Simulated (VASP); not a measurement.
# TaW (Cm) in VASP: single point with PBEsol

Aim: the single point of TaW with PBEsol.

Everything below comes from runs of VASP 6.6.1. Logs are shortened: lines on timing, memory, paths and dates and some standing lists are left out, and cuts for length are marked.

### Step 1. The cell of the first run

Symmetry: Cm, No. 8, monoclinic system. Conventional cell: a = 3.228 Å, b = 4.614 Å, c = 4.521 Å, α = 90.00°, β = 90.00°, γ = 90.00°. Within 3.1 Å of Ta (site symmetry m) lie 5 W at 2.11 to 3.06 Å and 4 Ta at 2.82 Å. W (site symmetry m) has 5 Ta at 2.11 to 3.06 Å and 4 W at 2.82 Å within 3.1 Å.

### Step 2. Single point, PBEsol (shortest bond scaled by 0.76)

Contents of INCAR:

```
PREC = Accurate
ENCUT = 500
EDIFF = 1E-6
ISMEAR = -1
SIGMA = 0.05
LREAL = False
LASPH = True
NELM = 120
ALGO = Normal
ISIF = 2
LWAVE = False
LCHARG = False
GGA = PS
NBANDS = 20
GGA_COMPAT = False
```

Contents of KPOINTS:

```
regular mesh
0
Gamma
  11 11 7
```

Contents of POSCAR:

```
TaW
1.0
    1.6141287900     -2.3070255000      0.0000000000
    1.6141287900      2.3070255000      0.0000000000
    0.0000000000      0.0000000000      4.5213984100
Ta W
1 1
Direct
   -0.0600000000     -0.0600000000     -0.0600000000
    0.5600000000      0.5600000000      0.5600000000
```

Potentials or basis: VASP PAW PBE potentials, release 64 (Ta_sv_GW, W_sv).

Started as:

```sh
cat potpaw_PBE.64/Ta_sv_GW/POTCAR potpaw_PBE.64/W_sv/POTCAR > POTCAR
mpirun -np 1 vasp_std > vasp.out
```

OUTCAR:

```text
PREC = Accurate
   ENCUT = 500
   EDIFF = 1E-6
   ISMEAR = -1
   LREAL = False
   LASPH = True
   NELM = 120
   ISIF = 2
   GGA = PS

 ion  position               nearest neighbor table
   1  0.940  0.940  0.940-   2 2.11   2 2.64   2 2.90   2 2.90   2 3.06
   2  0.560  0.560  0.560-   1 2.11   1 2.64   1 2.90   1 2.90   1 3.06

  LATTYP: Found a base centered orthorhombic cell.
 ALAT       =     3.2282575800
 B/A-ratio  =     1.4292697796
 C/A-ratio  =     1.4005692848

  Lattice vectors:

 A1 = (   1.6141287900,  -2.3070255000,   0.0000000000)
 A2 = (   1.6141287900,   2.3070255000,   0.0000000000)
 A3 = (   0.0000000000,   0.0000000000,   4.5213984100)

Analysis of symmetry for initial positions (statically):
=====================================================================
 Subroutine PRICEL returns:
 Original cell was already a primitive cell.

 Routine SETGRP: Setting up the symmetry group for a
 base centered orthorhombic supercell.

 Subroutine GETGRP returns: Found  2 space group operations
 (whereof  2 operations were pure point group operations)
 out of a pool of  8 trial point group operations.

The static configuration has the point symmetry C_1h.

Analysis of symmetry for dynamics (positions and initial velocities):
=====================================================================
 Subroutine PRICEL returns:
 Original cell was already a primitive cell.

 Routine SETGRP: Setting up the symmetry group for a
 base centered orthorhombic supercell.

 Subroutine GETGRP returns: Found  2 space group operations
 (whereof  2 operations were pure point group operations)
 out of a pool of  8 trial point group operations.

The dynamic configuration has the point symmetry C_1h.

 Subroutine INISYM returns: Found  2 space group operations
 (whereof  2 operations are pure point group operations),
 and found     1 'primitive' translations

----------------------------------------------------------------------------------------

                                     Primitive cell

  volume of cell :      33.6739

  direct lattice vectors                    reciprocal lattice vectors
[... 78 lines left out ...]
   PREC   = accura    normal or accurate (medium, high low for compatibility)
   ISTART =      0    job   : 0-new  1-cont  2-samecut
   ICHARG =      2    charge: 1-file 2-atom 10-const
   ISPIN  =      1    spin polarized calculation?
   LNONCOLLINEAR =      F non collinear calculations
   LSORBIT =      F    spin-orbit coupling
   LASPH  =      T    aspherical Exc in radial PAW
   ENCUT  =  500.0 eV  36.75 Ry    6.06 a.u.   5.13  5.13  8.24*2*pi/ulx,y,z
   NELM   =    120;   NELMIN=  2; NELMDL= -5     # of ELM steps
   EDIFF  = 0.1E-05   stopping-criterion for ELM
   LREAL  =      F    real-space projection
   EDIFFG = 0.1E-04   stopping-criterion for IOM
   NSW    =      0    number of steps for IOM
   IBRION =     -1    ionic relax: 0-MD 1-quasi-New 2-CG
   NFREE  =      0    steps in history (QN), initial steepest desc. (CG)
   ISIF   =      2    stress and relaxation
   ISYM   =      2    0-nonsym 1-usesym 2-fastsym
   POTIM  = 0.5000    time-step for ionic-motion
   TEBEG  =    0.0;   TEEND  =   0.0 temperature during run
   PSTRESS=    0.0 pullay stress
   NELECT =      27.0000    total number of electrons
   NUPDOWN=      -1.0000    fix difference up-down
   EMIN   =  10.00;   EMAX   =-10.00  energy-range for DOS
   EFERMI =   0.00;   METHOD = LEGACY
   ISMEAR =    -1;   SIGMA  =   0.05  broadening in eV -4-tet -1-fermi 0-gaus
   EFERMI_NEDOS =   21; number of points for ismear=-14 and -15
   IALGO  =     38    algorithm
   IMIX   =      4    mixing-type and parameters
     AMIX     =   0.40;   BMIX     =  1.00
     AMIX_MAG =   1.60;   BMIX_MAG =  1.00
  volume/ion in A,a.u.               =      16.84       113.62
  Fermi-wavevector in a.u.,A,eV,Ry     =   1.520892  2.874069 31.471795  2.313112
  Thomas-Fermi vector in A             =   2.629681
   LORBIT       =      0    0 simple, 1 ext, 2 COOP (PROOUT), +10 PAW based schemes
   GGA     = PS    functional components
   LHFCALC =     F    Hartree Fock is set to
   AEXX    =    0.0000 exact exchange contribution
   IVDW    =     0    specifies the selected vdW correction
   LEPSILON=     F    determine dielectric tensor
   LRPA    =     F    only Hartree local field effects (RPA)
 non-spin polarized calculation
  energy-cutoff  :      500.00
  volume of cell :       33.67
 maximum number of plane-waves:       868
 NGX is ok and might be reduce to    24
   NGX = 11   NGY = 11   NGZ = 17

 number of electron      27.0000002 magnetization

 Free energy of the ion-electron system (eV)
  ---------------------------------------------------
  ext. energy  EPLUGINS =         0.00000000
  ---------------------------------------------------
  free energy    TOTEN  =       -25.86208014 eV

  energy without entropy =      -25.84821882  energy(sigma->0) =      -25.85514948

 E-fermi :  10.8445     XC(G=0): -13.2661

 val. band max:       10.8398335124   @ k =   0.1818  -0.0909   0.1429
 cond. band min:      10.8480581427   @ k =   0.2727   0.1818   0.0000
 fundamental gap:      0.0082246303
 Fermi energy:        10.8444673048

 k-point     1 :       0.0000    0.0000    0.0000
  band No.  band energies     occupation
      1     -62.6669      2.00000
      2     -56.3929      2.00000
      3     -27.8217      2.00000
      4     -26.7294      2.00000
      5     -26.4767      2.00000
      6     -22.7829      2.00000
[... 541 lines left out ...]
     19      17.9430      0.00000
     20      19.0393      0.00000

 [... further k-points ...]

------------------------ aborting loop because EDIFF is reached ----------------------------------------

  FORCE on cell =-STRESS in cart. coord.  units (eV):
  Direction    XX          YY          ZZ          XY          YZ          ZX
  --------------------------------------------------------------------------------------
  -------------------------------------------------------------------------------------
  Total        8.5268602      3.8232678     13.9853792      0.0000000      0.0000000      7.1924748
  in kB      405.7012773    181.9080642    665.4132996      0.0000000      0.0000000    342.2122722
  external PRESSURE =     417.6742137 kB  Pullay stress =       0.0000000 kB

 VOLUME and BASIS-vectors are now :
 -----------------------------------------------------------------------------
  energy-cutoff  :      500.00
  volume of cell :       33.67
      direct lattice vectors                 reciprocal lattice vectors
     1.614128790 -2.307025500  0.000000000     0.309764625 -0.216729291  0.000000000
     1.614128790  2.307025500  0.000000000     0.309764625  0.216729291  0.000000000
     0.000000000  0.000000000  4.521398410     0.000000000  0.000000000  0.221170512

 POSITION                                       TOTAL-FORCE (eV/Angst)
 -----------------------------------------------------------------------------------
      3.03456      0.00000      4.25011         5.266541      0.000000     10.589602
      1.80782      0.00000      2.53198        -5.266541      0.000000    -10.589602
 -----------------------------------------------------------------------------------
    total drift:                               -0.000536      0.000000     -0.000362

  FREE ENERGIE OF THE ION-ELECTRON SYSTEM (eV)
  ---------------------------------------------------
  free  energy   TOTEN  =       -25.8620801420 eV

  energy  without entropy=      -25.8482188188  energy(sigma->0) =      -25.85514948
```

stdout:

```text
POSCAR found type information on POSCAR TaW
 POSCAR found :  2 types and       2 ions
 scaLAPACK will be used
 -----------------------------------------------------------------------------
|                                                                             |
|                                                                             |
|     You enforced a specific xc type in the INCAR file but a different       |
|     I HOPE YOU KNOW WHAT YOU ARE DOING!                                     |
|                                                                             |
 -----------------------------------------------------------------------------

 LDA part: xc-table for (Slater+PW92), standard interpolation
 POSCAR, INCAR and KPOINTS ok, starting setup
 FFT: planning ... GRIDC
 FFT: planning ... GRID_SOFT
 FFT: planning ... GRID
 WAVECAR not read
 entering main loop
```

Wall time 3 min (1 thread of Intel Xeon Platinum 8375C at 2.90GHz (Ice Lake), shared host); peak memory 0.29 GiB.

What came out:

- Free energy: -25.8621 eV
- Pressure: 41.8 GPa
- Largest force: 11.827 eV/Å
- Band gap on the k mesh: zero (an odd number of electrons rules out a gap without spin polarisation)

Forces on the atoms (eV/Å):
```
Ta    5.267   0.000  10.590
W    -5.267   0.000 -10.590
```

Levels at points of the mesh, in eV from the Fermi level:
```csv
k point,band 12,band 13,band 14,band 15,band 16,band 17
"(0.00, 0.00, 0.00)",-2.34,-0.54,-0.21,2.21,2.55,3.13
```

Caveat: the cell differs from its parent crystal (shortest bond scaled by 0.76); the stress differs along the axes, from 18 to 67 GPa; the PAW data sets were made with another functional, which shifts forces and pressure a little; spin-orbit coupling is left out, which moves the levels of the heavy elements.
